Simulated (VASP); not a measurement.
A run of VASP 6.6.1:

Contents of INCAR:

```
PREC     = Accurate       # precision mode
ENCUT    = 520            # plane-wave cutoff, eV
EDIFF    = 1E-6           # SCF threshold, eV
ISMEAR   = 1              # smearing method
SIGMA    = 0.05           # smearing width, eV
LREAL    = F              # projectors in reciprocal space
LASPH    = T              # aspherical terms in the spheres
NELM     = 60             # most SCF steps
ALGO     = Normal         # electronic algorithm
ISIF     = 2              # what is computed and relaxed
LWAVE    = F              # write WAVECAR
LCHARG   = F              # write CHGCAR
GGA      = PS             # functional
NBANDS   = 34             # bands
```

The input KPOINTS:

```
regular mesh
0
Gamma
  3 3 3
```

The input POSCAR:

```
Tl3Zn
1.0
    4.8009890000      0.0000000000      0.0000000000
    0.0000000000      4.8009890000      0.0000000000
    0.0000000000      0.0000000000      4.8009890000
Zn Tl
1 3
Direct
    0.0000000000      0.0000000000      0.0000000000
    0.5000000000      0.0000000000      0.5000000000
    0.5000000000      0.5000000000      0.0000000000
    0.0000000000      0.5000000000      0.5000000000
```

Potentials or basis: VASP PAW PBE potentials, release 64 (Zn, Tl_d).

Command:

```sh
$ cat potpaw_PBE.64/Zn/POTCAR potpaw_PBE.64/Tl_d/POTCAR > POTCAR
$ mpirun -np 1 vasp_std > vasp.out
```

Hardware: 1 thread of Intel(R) Xeon(R) Platinum 8259CL CPU @ 2.50GHz (Skylake/Cascade Lake), with other jobs on the host.

Q: How long does it take, and how much memory?

A: Run time: 14 s on 1 thread of Intel(R) Xeon(R) Platinum 8259CL CPU @ 2.50GHz (Skylake/Cascade Lake) (shared host), peak memory 0.2 GiB. Counts: scf iterations 12, k points 4.
